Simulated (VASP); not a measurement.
# CrAgO2 (R-3m) in VASP: single point with r2SCAN+U

Aim: the single point of CrAgO2 with r2SCAN+U.

Program: VASP 6.6.1. These are calculated values, not measurements. Logs are shortened: lines on timing, memory, paths and dates and some standing lists are left out, and cuts for length are marked.

## Step 1: The cell of the first run

The structure is trigonal, space group R-3m (No. 166). Conventional cell: a = 2.985 Å, b = 2.985 Å, c = 18.510 Å, α = 90.00°, β = 90.00°, γ = 120.00°. Cr (site symmetry -3m) has 6 O at 2.00 Å within 2.6 Å. Within 2.7 Å of Ag (site symmetry -3m) lie 2 O at 2.07 Å. Within 2.7 Å of O (site symmetry 3m) lie 3 Cr at 2.00 Å and 1 Ag at 2.07 Å and 3 O at 2.66 Å.

## Step 2: Single point, r2SCAN+U, collinear spin, ferromagnetic start

Contents of POSCAR:

```
CrAgO2
1.0
    1.4925004200      0.8616955200      6.1699979900
   -1.4925004200      0.8616955200      6.1699979900
    0.0000000000     -1.7233910300      6.1699979900
Cr Ag O
1 1 2
Direct
    0.5000000000      0.5000000000      0.5000000000
    0.0000000000      0.0000000000      0.0000000000
    0.1119000000      0.1119000000      0.1119000000
    0.8881000000      0.8881000000      0.8881000000
```

Contents of INCAR.step1:

```
SYSTEM = CrAgO2
PREC     = Accurate       ! precision mode
ENCUT    = 520            ! plane-wave cutoff, eV
ISMEAR   = 0              ! smearing method
SIGMA    = 0.05           ! smearing width, eV
LREAL    = .FALSE.        ! projectors in reciprocal space
LASPH    = .TRUE.         ! aspherical terms in the spheres
NELM     = 150            ! most SCF steps
ISPIN    = 2              ! spin polarisation
MAGMOM   = 0.92 0 0.01 0.01 ! initial moments
LMAXMIX  = 4              ! l up to which the mixer works
LDAU     = .TRUE.         ! DFT+U
LDAUTYPE = 2            
LDAUL    = 2 -1 -1        ! shell
LDAUU    = 2.5 0 0        ! U, eV
LDAUJ    = 0 0 0        
NBANDS   = 30             ! bands
GGA      = PE             ! functional
ALGO     = Normal         ! electronic algorithm
EDIFF    = 1E-4           ! SCF threshold, eV
LWAVE    = .TRUE.         ! write WAVECAR
LCHARG   = .FALSE.        ! write CHGCAR
```

Contents of INCAR.step2:

```
SYSTEM = CrAgO2
PREC     = Accurate       ! precision mode
ENCUT    = 520            ! plane-wave cutoff, eV
EDIFF    = 1E-7           ! SCF threshold, eV
ISMEAR   = 0              ! smearing method
SIGMA    = 0.05           ! smearing width, eV
LREAL    = .FALSE.        ! projectors in reciprocal space
LASPH    = .TRUE.         ! aspherical terms in the spheres
NELM     = 150            ! most SCF steps
ALGO     = Normal         ! electronic algorithm
ISIF     = 2              ! what is computed and relaxed
LWAVE    = .FALSE.        ! write WAVECAR
LCHARG   = .TRUE.         ! write CHGCAR
ISPIN    = 2              ! spin polarisation
MAGMOM   = 0.92 0 0.01 0.01 ! initial moments
LORBIT   = 11             ! projections on sites
LMAXMIX  = 4              ! l up to which the mixer works
LDAU     = .TRUE.         ! DFT+U
LDAUTYPE = 2            
LDAUL    = 2 -1 -1        ! shell
LDAUU    = 2.5 0 0        ! U, eV
LDAUJ    = 0 0 0        
LDAUPRINT= 1            
METAGGA  = R2SCAN         ! meta-GGA
LMIXTAU  = .TRUE.       
LELF     = .TRUE.         ! ELF
LVHAR    = .TRUE.       
NBANDS   = 30             ! bands
ISTART   = 1
```

Contents of KPOINTS:

```
regular mesh
0
G
  7 7 7
  0 0 0
```

Potentials or basis: VASP PAW PBE potentials, release 64 (Cr_pv, Ag, O).

The run is started by

```sh
$ cat potpaw_PBE.64/Cr_pv/POTCAR potpaw_PBE.64/Ag/POTCAR potpaw_PBE.64/O/POTCAR > POTCAR
$ cp INCAR.step1 INCAR
$ mpirun -np 1 vasp_std > vasp.out
$ cp INCAR.step2 INCAR
$ mpirun -np 1 vasp_std > vasp.out
```

OUTCAR:

```text
SYSTEM = CrAgO2
   PREC = Accurate
   ENCUT = 520
   EDIFF = 1E-7
   ISMEAR = 0
   LREAL = .FALSE.
   LASPH = .TRUE.
   NELM = 150
   ISIF = 2
   ISPIN = 2
   LORBIT = 11
   METAGGA = R2SCAN
   ISTART = 1

 ion  position               nearest neighbor table
   1  0.500  0.500  0.500-   3 2.00   4 2.00   3 2.00   3 2.00   4 2.00   4 2.00
   2  0.000  0.000  0.000-   3 2.07   4 2.07
   3  0.112  0.112  0.112-   1 2.00   1 2.00   1 2.00   2 2.07
   4  0.888  0.888  0.888-   1 2.00   1 2.00   1 2.00   2 2.07

  LATTYP: Found a trigonal (rhomboedric) cell.
 ALAT       =     6.4061651453
 COS(alpha) =     0.8914417941

  Lattice vectors:

 A1 = (   1.4925004200,   0.8616955200,   6.1699979900)
 A2 = (  -1.4925004200,   0.8616955200,   6.1699979900)
 A3 = (   0.0000000000,  -1.7233910300,   6.1699979900)

Analysis of symmetry for initial positions (statically):
=====================================================================
 Subroutine PRICEL returns:
 Original cell was already a primitive cell.

 Routine SETGRP: Setting up the symmetry group for a
 trigonal (rhombohedral) supercell.

 Subroutine GETGRP returns: Found 12 space group operations
 (whereof 12 operations were pure point group operations)
 out of a pool of 12 trial point group operations.

The static configuration has the point symmetry D_3d.

Analysis of symmetry for dynamics (positions and initial velocities):
=====================================================================
 Subroutine PRICEL returns:
 Original cell was already a primitive cell.

 Routine SETGRP: Setting up the symmetry group for a
 trigonal (rhombohedral) supercell.

 Subroutine GETGRP returns: Found 12 space group operations
 (whereof 12 operations were pure point group operations)
 out of a pool of 12 trial point group operations.

The dynamic configuration has the point symmetry D_3d.

Analysis of structural, dynamic, and magnetic symmetry:
=====================================================================
 Subroutine PRICEL returns:
 Original cell was already a primitive cell.

 Routine SETGRP: Setting up the symmetry group for a
 trigonal (rhombohedral) supercell.

 Subroutine GETGRP returns: Found 12 space group operations
 (whereof 12 operations were pure point group operations)
 out of a pool of 12 trial point group operations.

The overall configuration has the point symmetry D_3d.

 Subroutine INISYM returns: Found 12 space group operations
 (whereof 12 operations are pure point group operations),
 and found     1 'primitive' translations

----------------------------------------------------------------------------------------

                                     Primitive cell

  volume of cell :      47.6107

  direct lattice vectors                    reciprocal lattice vectors
     1.492500420  0.861695520  6.169997990     0.335008281  0.193417122  0.054024869
    -1.492500420  0.861695520  6.169997990    -0.335008281  0.193417122  0.054024869
     0.000000000 -1.723391030  6.169997990     0.000000000 -0.386834244  0.054024869

  length of vectors
     6.406165145  6.406165145  6.406165143     0.390588553  0.390588553  0.390588554

  position of ions in fractional coordinates (direct lattice)
     0.500000000  0.500000000  0.500000000
     0.000000000  0.000000000  0.000000000
     0.111900000  0.111900000  0.111900000
     0.888100000  0.888100000  0.888100000

  ion indices of the primitive-cell ions
   primitive index   ion index
                 1           1
                 2           2
                 3           3
                 4           4

[... 78 lines left out ...]
   ISYM   =      2    0-nonsym 1-usesym 2-fastsym
   POTIM  = 0.5000    time-step for ionic-motion
   TEBEG  =    0.0;   TEEND  =   0.0 temperature during run
   PSTRESS=    0.0 pullay stress
   NELECT =      35.0000    total number of electrons
   NUPDOWN=      -1.0000    fix difference up-down
   EMIN   =  10.00;   EMAX   =-10.00  energy-range for DOS
   EFERMI =   0.00;   METHOD = LEGACY
   ISMEAR =     0;   SIGMA  =   0.05  broadening in eV -4-tet -1-fermi 0-gaus
   EFERMI_NEDOS =   21; number of points for ismear=-14 and -15
   IALGO  =     38    algorithm
   IMIX   =      4    mixing-type and parameters
     AMIX     =   0.40;   BMIX     =  1.00
     AMIX_MAG =   1.60;   BMIX_MAG =  1.00
  volume/ion in A,a.u.               =      11.90        80.32
  Fermi-wavevector in a.u.,A,eV,Ry     =   1.477506  2.792082 29.701854  2.183025
  Thomas-Fermi vector in A             =   2.591902
   LORBIT       =     11    0 simple, 1 ext, 2 COOP (PROOUT), +10 PAW based schemes
 LDA+U is selected, type is set to LDAUTYPE =  2
   angular momentum for each species LDAUL =     2   -1   -1
   U (eV)           for each species LDAUU =   2.5  0.0  0.0
   J (eV)           for each species LDAUJ =   0.0  0.0  0.0
   METAGGA = R2SCAN    functional components
   LHFCALC =     F    Hartree Fock is set to
   AEXX    =    0.0000 exact exchange contribution
   IVDW    =     0    specifies the selected vdW correction
   LEPSILON=     F    determine dielectric tensor
   LRPA    =     F    only Hartree local field effects (RPA)
 spin polarized calculation
 Gauss-broadening in eV      SIGMA  =   0.05
  energy-cutoff  :      520.00
  volume of cell :       47.61
 maximum number of plane-waves:      1310
   NGX = 23   NGY = 23   NGZ = 23

atom =   1  type =  1  l = 2

 onsite density matrix

spin component  1

  0.7143 -0.0000 -0.0000  0.3169 -0.0000
 -0.0000  0.5317 -0.0000 -0.0000  0.3169
 -0.0000 -0.0000  0.9482  0.0000 -0.0000
  0.3169 -0.0000  0.0000  0.5317 -0.0000
 -0.0000  0.3169 -0.0000 -0.0000  0.7143

spin component  2

  0.1177 -0.0000 -0.0000 -0.0823 -0.0000
 -0.0000  0.1466  0.0000 -0.0000 -0.0823
 -0.0000  0.0000  0.0393 -0.0000 -0.0000
 -0.0823 -0.0000 -0.0000  0.1466 -0.0000
 -0.0000 -0.0823 -0.0000 -0.0000  0.1177

 occupancies and eigenvectors

  o =  0.0393  v =  0.0000  0.0000  0.0000  0.0000  0.0000  0.0000 -0.0000 -1.0000  0.0000 -0.0000      0.0000  0.0000  0.0000  0.0000  0.0000  0.0000  0.0000  0.0000  0.0000  0.0000
  o =  0.0485  v =  0.0000  0.0000  0.0000  0.0000  0.0000  0.0000 -0.6431  0.0000  0.0000 -0.7658      0.0000  0.0000  0.0000  0.0000  0.0000  0.0000  0.0000  0.0000  0.0000  0.0000
  o =  0.0485  v =  0.0000  0.0000  0.0000  0.0000  0.0000 -0.7658  0.0000 -0.0000 -0.6431 -0.0000      0.0000  0.0000  0.0000  0.0000  0.0000  0.0000  0.0000  0.0000  0.0000  0.0000
  o =  0.2157  v =  0.0000  0.0000  0.0000  0.0000  0.0000  0.0000 -0.7658 -0.0000 -0.0000  0.6431      0.0000  0.0000  0.0000  0.0000  0.0000  0.0000  0.0000  0.0000  0.0000  0.0000
  o =  0.2157  v =  0.0000  0.0000  0.0000  0.0000  0.0000  0.6431  0.0000 -0.0000 -0.7658 -0.0000      0.0000  0.0000  0.0000  0.0000  0.0000  0.0000  0.0000  0.0000  0.0000  0.0000
  o =  0.2932  v =  0.0000 -0.7990  0.0000  0.0000  0.6013  0.0000  0.0000  0.0000  0.0000  0.0000      0.0000  0.0000  0.0000  0.0000  0.0000  0.0000  0.0000  0.0000  0.0000  0.0000
  o =  0.2932  v =  0.6013  0.0000  0.0000 -0.7990  0.0000  0.0000  0.0000  0.0000  0.0000  0.0000      0.0000  0.0000  0.0000  0.0000  0.0000  0.0000  0.0000  0.0000  0.0000  0.0000
  o =  0.9482  v =  0.0000 -0.0000 -1.0000  0.0000 -0.0000  0.0000  0.0000  0.0000  0.0000  0.0000      0.0000  0.0000  0.0000  0.0000  0.0000  0.0000  0.0000  0.0000  0.0000  0.0000
  o =  0.9528  v =  0.0000 -0.6013  0.0000  0.0000 -0.7990  0.0000  0.0000  0.0000  0.0000  0.0000      0.0000  0.0000  0.0000  0.0000  0.0000  0.0000  0.0000  0.0000  0.0000  0.0000
  o =  0.9528  v = -0.7990  0.0000  0.0000 -0.6013  0.0000  0.0000  0.0000  0.0000  0.0000  0.0000      0.0000  0.0000  0.0000  0.0000  0.0000  0.0000  0.0000  0.0000  0.0000  0.0000

 number of electron      34.9999997 magnetization       2.9999998

 Free energy of the ion-electron system (eV)
  ---------------------------------------------------
  ext. energy  EPLUGINS =         0.00000000
  ---------------------------------------------------
  free energy    TOTEN  =       -53.69687382 eV

  energy without entropy =      -53.69687382  energy(sigma->0) =      -53.69687382

 E-fermi :   5.9900     XC(G=0): -12.3798

 val. band max:        5.6836248998   @ k =  -0.4286   0.4286   0.0000
 cond. band min:       7.4354115803   @ k =   0.0000   0.0000   0.0000
 fundamental gap:      1.7517866804
 Fermi energy:         5.9899509757

 spin component 1

 k-point     1 :       0.0000    0.0000    0.0000
  band No.  band energies     occupation
      1     -39.8944      1.00000
      2     -39.8229      1.00000
      3     -39.8229      1.00000
      4     -14.4339      1.00000
      5     -12.9665      1.00000
      6      -1.8291      1.00000
[... 1529 lines left out ...]
     28      21.4106      0.00000
     29      21.7889      0.00000

 [... further k-points ...]

 [bands above 29 left out]

------------------------ aborting loop because EDIFF is reached ----------------------------------------

  FORCE on cell =-STRESS in cart. coord.  units (eV):
  Direction    XX          YY          ZZ          XY          YZ          ZX
  --------------------------------------------------------------------------------------
  -------------------------------------------------------------------------------------
  Total        1.1058646      1.1058646      1.0138321      0.0000000      0.0000000      0.0000000
  in kB       37.2141384     37.2141382     34.1170972      0.0000000      0.0000000      0.0000000
  external PRESSURE =      36.1817913 kB  Pullay stress =       0.0000000 kB

 VOLUME and BASIS-vectors are now :
 -----------------------------------------------------------------------------
  energy-cutoff  :      520.00
  volume of cell :       47.61
      direct lattice vectors                 reciprocal lattice vectors
     1.492500420  0.861695520  6.169997990     0.335008281  0.193417122  0.054024869
    -1.492500420  0.861695520  6.169997990    -0.335008281  0.193417122  0.054024869
     0.000000000 -1.723391030  6.169997990     0.000000000 -0.386834244  0.054024869

 POSITION                                       TOTAL-FORCE (eV/Angst)
 -----------------------------------------------------------------------------------
      0.00000      0.00000      9.25500        -0.000000      0.000000      0.000000
      0.00000      0.00000      0.00000         0.000000      0.000000      0.000000
      0.00000      0.00000      2.07127         0.000000      0.000000      0.189608
      0.00000      0.00000     16.43873         0.000000     -0.000000     -0.189608
 -----------------------------------------------------------------------------------
    total drift:                               -0.000000      0.000000     -0.000000

  FREE ENERGIE OF THE ION-ELECTRON SYSTEM (eV)
  ---------------------------------------------------
  free  energy   TOTEN  =       -53.6968738171 eV

  energy  without entropy=      -53.6968738171  energy(sigma->0) =      -53.69687382

 total charge

# of ion       s       p       d       tot
------------------------------------------
    1        0.434   6.339   3.977  10.750
    2        0.417   0.267   9.200   9.884
    3        1.560   3.520   0.000   5.080
    4        1.560   3.520   0.000   5.080
--------------------------------------------------
tot          3.970  13.647  13.177  30.794

 magnetization (x)

# of ion       s       p       d       tot
------------------------------------------
    1        0.048   0.027   2.868   2.942
    2        0.015   0.007  -0.001   0.021
    3       -0.001  -0.018   0.000  -0.019
    4       -0.001  -0.018   0.000  -0.019
--------------------------------------------------
tot          0.062  -0.002   2.866   2.925
```

Wall time 48 min (1 thread of Oxide Virtual Turin-like, shared host); peak memory 0.49 GiB.

What came out:

```
Free energy                                           : -53.6969 eV
Pressure                                              : 3.6 GPa
Largest force                                         : 0.190 eV/Å
Band gap on the k mesh                                : 1.75 eV (least direct gap 1.79 eV)
Net moment                                            : 3.00 μB per cell
Site moments                                          : Cr +2.94; Ag +0.02; O -0.02 μB
Valence electrons inside the program's atomic spheres : Cr 10.75; Ag 9.88; O 5.08
```

Forces on the atoms (eV/Å):
```
Cr   0.000  0.000  0.000
Ag   0.000  0.000  0.000
O    0.000  0.000  0.190
O    0.000  0.000 -0.190
```

Stress tensor (GPa, compression positive):
```
3.72 0.00 0.00
0.00 3.72 0.00
0.00 0.00 3.41
```

Eigenvalues of the final occupation matrices:
| site | spin | trace | eigenvalues |
| --- | --- | --- | --- |
| site 1 d | 1 | 3.44 | 0.29 0.29 0.95 0.95 0.95 |
| site 1 d | 2 | 0.57 | 0.04 0.05 0.05 0.22 0.22 |

Caveat: the cell stands under pressure; the PAW data sets were made with another functional, which shifts forces and pressure a little; a cell with one magnetic atom can't hold antiferromagnetic order, which such compounds often take.
